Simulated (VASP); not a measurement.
# Converging a slab model of the (1 1 0) face of Rb (space group 229), part 4 of 4

How far does the level below the vacuum of the (1 1 0) face of Rb (space group 229) depend on the numerical settings, and how far on the functional?

VASP 6.6.1, plane waves and PAW; the level of theory is named at each step.

So far, highest filled level below the vacuum (eV): step 2 (the base run, PBEsol) 2.27; step 12 (a lower cutoff, ENCUT 280, PBEsol) 2.27; step 13 (another smearing width, SIGMA 0.02, PBEsol) 2.27; step 14 (another smearing width, SIGMA 0.4, PBEsol) 2.31; step 16 (another level, functional LDA, disp none) 2.40.

### 18. Another level, functional RPBE, disp none

This step: RPBE; plane waves and PAW (Rb_pv) (VASP 6.6.1).

INCAR

```
SYSTEM = Rb
PREC = Normal
ENCUT = 350
EDIFF = 1E-06
NELM = 120
ISMEAR = 0
SIGMA = 0.05
LREAL = .FALSE.
ALGO = Normal
GGA = RP
NBANDS = 20
LORBIT = 11
LWAVE = .FALSE.
LCHARG = .FALSE.
KPAR = 4
IDIPOL = 3
LDIPOL = .TRUE.
DIPOL = 0.5 0.5 0.5
LVHAR = .TRUE.
LVACPOTAV = .TRUE.
```

POSCAR

```
Rb
1.0
    4.8540723882      0.0000000000      0.0000000000
   -6.4720965176      4.5764633361      0.0000000000
    0.0000000000      0.0000000000     27.8900005257
Rb
4
Direct
    0.0000000000      0.0000000000      0.7131588440
    0.0000000000      0.5000000000      0.5710529480
    0.0000000000      0.0000000000      0.4289470520
    0.0000000000      0.5000000000      0.2868411560
```

KPOINTS

```
Automatic mesh
0
Gamma
9 9 1
0 0 0
```

The projector-augmented-wave data sets are Rb_pv (PBE family, release 64).

The run is started by

```sh
$ mpirun -np 4 vasp_std
```

What it wrote:

```text
[... set-up lines as in an earlier step ...]
 entering main loop
       N       E                     dE             d eps       ncg     rms          rms(c)
DAV:   1     0.421848489379E+02    0.42185E+02   -0.89009E+03  1424   0.695E+02
DAV:   2    -0.194266771509E+01   -0.44128E+02   -0.42788E+02  1108   0.120E+02
DAV:   3    -0.304095476644E+01   -0.10983E+01   -0.10780E+01  1264   0.151E+01
DAV:   4    -0.308117908151E+01   -0.40224E-01   -0.40105E-01  1288   0.200E+00
[...]
DAV:  17    -0.299671620162E+01   -0.65916E-05   -0.15136E-06   904   0.278E-03    0.488E-04
DAV:  18    -0.299672084614E+01   -0.46445E-05   -0.87985E-07   836   0.195E-03    0.342E-04
DAV:  19    -0.299672149304E+01   -0.64690E-06   -0.59888E-08   736   0.560E-04
 [... a notice as in an earlier step ...]

   1 F= -.29967215E+01 E0= -.29950310E+01  d E =-.338103E-02
```

The job ended after 40 s (4 MPI ranks of AMD EPYC 7R43, shared host; peak memory 1.5 GiB; 2.6 min of CPU time).

Parts of OUTCAR (step 18):

```text
  Total        0.7464229      0.6526965      0.6210658     -0.1325492      0.0000000      0.0000000
  in kB        1.9302377      1.6878626      1.6060661     -0.3427702      0.0000000      0.0000000
  external PRESSURE =       1.7413888 kB  Pullay stress =       0.0000000 kB

 POSITION                                       TOTAL-FORCE (eV/Angst)
 -----------------------------------------------------------------------------------
      0.00000      0.00000     19.89000         0.000000      0.000000      0.049862
     -3.23605      2.28823     15.92667         0.000000      0.000000      0.007045
      0.00000      0.00000     11.96333         0.000000      0.000000     -0.007045
     -3.23605      2.28823      8.00000         0.000000      0.000000     -0.049862
 -----------------------------------------------------------------------------------
    total drift:                               -0.000000      0.000000      0.000000

  FREE ENERGIE OF THE ION-ELECTRON SYSTEM (eV)
  ---------------------------------------------------
  free  energy   TOTEN  =        -2.9967214930 eV

  energy  without entropy=       -2.9933404665  energy(sigma->0) =       -2.99503098

[... 2 parts as in an earlier step ...]

[... 1 further part left out ...]
[key lines of the parts left out:]
E-fermi :  -1.3976
```

Against the base run its depth below the vacuum changes by -0.11 eV.

### 19. Another level, functional optB88-vdW, disp nonlocal

This step: optB88-vdW; plane waves and PAW (Rb_pv) (VASP 6.6.1).

INCAR: that of step 18 with these lines changed.

```diff
@@ -9,3 +9,8 @@
 ALGO = Normal
-GGA = RP
+GGA = BO
+AGGAC = 0
+LUSE_VDW = .TRUE.
+PARAM1 = 0.1833333333
+PARAM2 = 0.22
+LASPH = .TRUE.
 NBANDS = 20
```

POSCAR is that of step 18.

KPOINTS is that of step 18.

The run is started by

```sh
$ mpirun -np 4 vasp_std
```

What it wrote:

```text
[banner, memory and clock lines left out]
running    4 mpi-ranks, on    1 nodes
[...]
|                                                                             |
|               ----> ADVICE to this user running VASP <----                  |
|                                                                             |
|     You have switched on vdW-DFT.                                           |
|     This routine was written and supplied by Jiri Klimes. We recommend      |
|     that you carefully read and cite the following publications:            |
|       J. Klimes, D.R. Bowler, A. Michelides                                 |
|          J. Phys.: Cond Matt. 22 022201 (2010)                              |
|       J. Klimes, D.R. Bowler, A. Michelides                                 |
|          Phys. Rev. B. 83, 195131 (2011)                                    |
|     and references therein.                                                 |
|                                                                             |

 [... a notice as in an earlier step ...]

 LDA part: xc-table for (Slater+PW92), standard interpolation
 POSCAR, INCAR and KPOINTS ok, starting setup
[...]
entering main loop
       N       E                     dE             d eps       ncg     rms          rms(c)
DAV:   1     0.494174435219E+02    0.49417E+02   -0.88628E+03  1424   0.695E+02
DAV:   2     0.542909197085E+01   -0.43988E+02   -0.42714E+02  1112   0.120E+02
DAV:   3     0.434029063396E+01   -0.10888E+01   -0.10687E+01  1256   0.147E+01
DAV:   4     0.430003690179E+01   -0.40254E-01   -0.40136E-01  1296   0.195E+00
[...]
DAV:  20     0.440736629817E+01   -0.78347E-05   -0.18922E-05   848   0.477E-03    0.104E-04
DAV:  21     0.440736460975E+01   -0.16884E-05   -0.41693E-06   916   0.284E-03    0.605E-05
DAV:  22     0.440736413357E+01   -0.47618E-06   -0.98631E-07   816   0.235E-03
 [... a notice as in an earlier step ...]

   1 F= 0.44073641E+01 E0= 0.44088944E+01  d E =-.306056E-02
```

Wall time 3.5 min (4 MPI ranks); peak memory 3.6 GiB.

Parts of OUTCAR (step 19):

```text
  Total       -0.4946286     -0.5767600     -0.2799688     -0.1161514      0.0000000      0.0000000
  in kB       -1.2791016     -1.4914921     -0.7239947     -0.3003656      0.0000000      0.0000000
  external PRESSURE =      -1.1648628 kB  Pullay stress =       0.0000000 kB

 POSITION                                       TOTAL-FORCE (eV/Angst)
 -----------------------------------------------------------------------------------
      0.00000      0.00000     19.89000         0.000000      0.000000     -0.019440
     -3.23605      2.28823     15.92667         0.000000      0.000000     -0.003094
      0.00000      0.00000     11.96333         0.000000      0.000000      0.003094
     -3.23605      2.28823      8.00000         0.000000      0.000000      0.019440
 -----------------------------------------------------------------------------------
    total drift:                               -0.000000      0.000000      0.000000

  FREE ENERGIE OF THE ION-ELECTRON SYSTEM (eV)
  ---------------------------------------------------
  free  energy   TOTEN  =         4.4073641336 eV

  energy  without entropy=        4.4104246983  energy(sigma->0) =        4.40889442

[... 2 parts as in an earlier step ...]

[... 1 further part left out ...]
[key lines of the parts left out:]
E-fermi :  -1.6405
```

Against the base run its depth below the vacuum changes by +0.16 eV.

### 20. Another level, functional r2SCAN, disp none

This step: r2SCAN; plane waves and PAW (Rb_pv) (VASP 6.6.1).

INCAR: that of step 19 with these lines changed.

```diff
@@ -9,7 +9,3 @@
 ALGO = Normal
-GGA = BO
-AGGAC = 0
-LUSE_VDW = .TRUE.
-PARAM1 = 0.1833333333
-PARAM2 = 0.22
+METAGGA = R2SCAN
 LASPH = .TRUE.
```

POSCAR is that of step 19.

KPOINTS is that of step 19.

The run is started by

```sh
$ mpirun -np 4 vasp_std
```

What it wrote:

```text
[banner, memory and clock lines left out]
running    4 mpi-ranks, on    1 nodes
[...]
[... a notice as in an earlier step ...]

 LDA part: xc-table for (None), standard interpolation
 POSCAR, INCAR and KPOINTS ok, starting setup
[...]
entering main loop
       N       E                     dE             d eps       ncg     rms          rms(c)
DAV:   1    -0.111313475592E+02   -0.11131E+02   -0.90923E+03  1424   0.709E+02
DAV:   2    -0.573039170576E+02   -0.46173E+02   -0.44765E+02  1104   0.125E+02
DAV:   3    -0.584185349317E+02   -0.11146E+01   -0.10979E+01  1268   0.153E+01
DAV:   4    -0.584575824300E+02   -0.39047E-01   -0.38963E-01  1288   0.203E+00
[...]
DAV:  20    -0.553151236850E+02   -0.69803E-05   -0.17516E-06   840   0.343E-03    0.342E-04
DAV:  21    -0.553151247834E+02   -0.10984E-05   -0.28882E-07   852   0.195E-03    0.105E-04
DAV:  22    -0.553151248358E+02   -0.52433E-07   -0.88006E-08   720   0.153E-03
 [... a notice as in an earlier step ...]

   1 F= -.55315125E+02 E0= -.55313346E+02  d E =-.355798E-02
```

Run time: 2.7 min. Hardware: 4 MPI ranks; peak memory 1.6 GiB.

From OUTCAR (step 20):

```text
  Total        0.3702158      0.2755032      0.2944761     -0.1339439      0.0000000      0.0000000
  in kB        0.9573721      0.7124468      0.7615106     -0.3463768      0.0000000      0.0000000
  external PRESSURE =       0.8104432 kB  Pullay stress =       0.0000000 kB

 POSITION                                       TOTAL-FORCE (eV/Angst)
 -----------------------------------------------------------------------------------
      0.00000      0.00000     19.89000         0.000000      0.000000      0.023468
     -3.23605      2.28823     15.92667         0.000000      0.000000      0.013189
      0.00000      0.00000     11.96333         0.000000      0.000000     -0.013189
     -3.23605      2.28823      8.00000         0.000000      0.000000     -0.023468
 -----------------------------------------------------------------------------------
    total drift:                               -0.000000      0.000000      0.000000

  FREE ENERGIE OF THE ION-ELECTRON SYSTEM (eV)
  ---------------------------------------------------
  free  energy   TOTEN  =       -55.3151248358 eV

  energy  without entropy=      -55.3115668607  energy(sigma->0) =      -55.31334585

[... 2 parts as in an earlier step ...]

[... 1 further part left out ...]
[key lines of the parts left out:]
E-fermi :  -1.4563
```

Against the base run its depth below the vacuum changes by -0.04 eV.

### 21. Side by side

Times are for 4 MPI ranks of AMD EPYC 7R43, shared host. The runs compared:

```tsv
no.	functional	highest filled level below the vacuum (eV)	time	memory (GiB)
1	LDA	2.403	37 s	1.3
2	PBE	2.248	41 s	1.5
3	RPBE	2.161	40 s	1.5
4	optB88-vdW	2.426	3.5 min	3.6
5	r2SCAN	2.228	2.7 min	1.6
```

### 22. All runs together

This step: slab, study of settings, base PBEsol; plane waves and PAW (VASP 6.6.1).

No new run; the numbers come from the runs before.

Numbers from this step:

```
highest filled level below the vacuum : 2.270 eV
```

Energies of other functionals are not comparable and are left out. All runs:

```tsv
change from the base run	level below the vacuum (eV)	shift (eV)	energy change (meV/atom)	core seconds
base	2.27	0	0	168
mesh 3 x 3	2.344	0.074	-26.8	32.8
mesh 6 x 6	2.351	0.081	6.6	116
mesh 12 x 12	2.296	0.026	1.6	252
vacuum 5 A	-	-	-58.4	68.8
vacuum 8 A	-	-	-5.5	104
vacuum 24 A	2.276	0.006	0	240
cutoff 210 eV	2.271	0.001	0.6	77.6
cutoff 280 eV	2.27	0	0	124
smearing 0.02 eV	2.275	0.005	0	168
smearing 0.4 eV	2.307	0.037	0.5	176
LDA	2.403	0.133	-	148
PBE	2.248	-0.022	-	164
RPBE	2.161	-0.109	-	160
optB88-vdW	2.426	0.156	-	832
r2SCAN	2.228	-0.042	-	640
```

### 23. What came out

| Item | Value |
| --- | --- |
| highest filled level below the vacuum | 2.27 eV |

**Reading.** The base run puts the highest filled level 2.27 eV below the vacuum at the upper face. Among the meshes tried the largest shift is 0.08 eV (mesh 6 x 6, at 0.69 times the cost). The vacuum widths shift it by about 0.01 eV or less. The lower cutoffs shift it by about 0.01 eV or less. Among the smearing widths the largest shift is 0.04 eV (smearing 0.4 eV, at 1.0 times the cost). With vacuum 5 A and vacuum 8 A no flat vacuum forms, so no level is given there, and the line on vacuum widths holds for the others alone. The functionals span 0.27 eV, from RPBE to optB88-vdW. The program warns that it found no field-free region at its default tolerance, also in runs whose level could not be checked against a flat part of the potential; that adds doubt to those levels. The thickness of the slab was not varied, and the small cell can't reconstruct. Costs come from a shared host, and the base run also writes a finer density of states, so small ratios mean little. All runs hold the atoms as cut and share one family of PAW data sets, so relaxation and each functional's own lattice are left out. LASPH is on in the runs with optB88-vdW and r2SCAN and off in those with LDA, PBE, PBEsol and RPBE, so these rows differ in more than the functional.

[Lines on the potential files, build, host, timing and source positions are cut from VASP's logs without a mark.]

[Logs are printed without paths, hosts, clocks, repeated set-up lines and the standing remarks that a program may print on its own settings, such as how far it seeks lower states.]

[Hosts, paths, dates, database ids (printed as entryN), source tags and the programs' standing remarks are cut or masked in the printed files.]

[Runs that stopped without an error message from VASP are left out.]

[In band tables of VASP the shares of atoms and orbitals are scaled to a sum of 1 inside the atoms' spheres.]
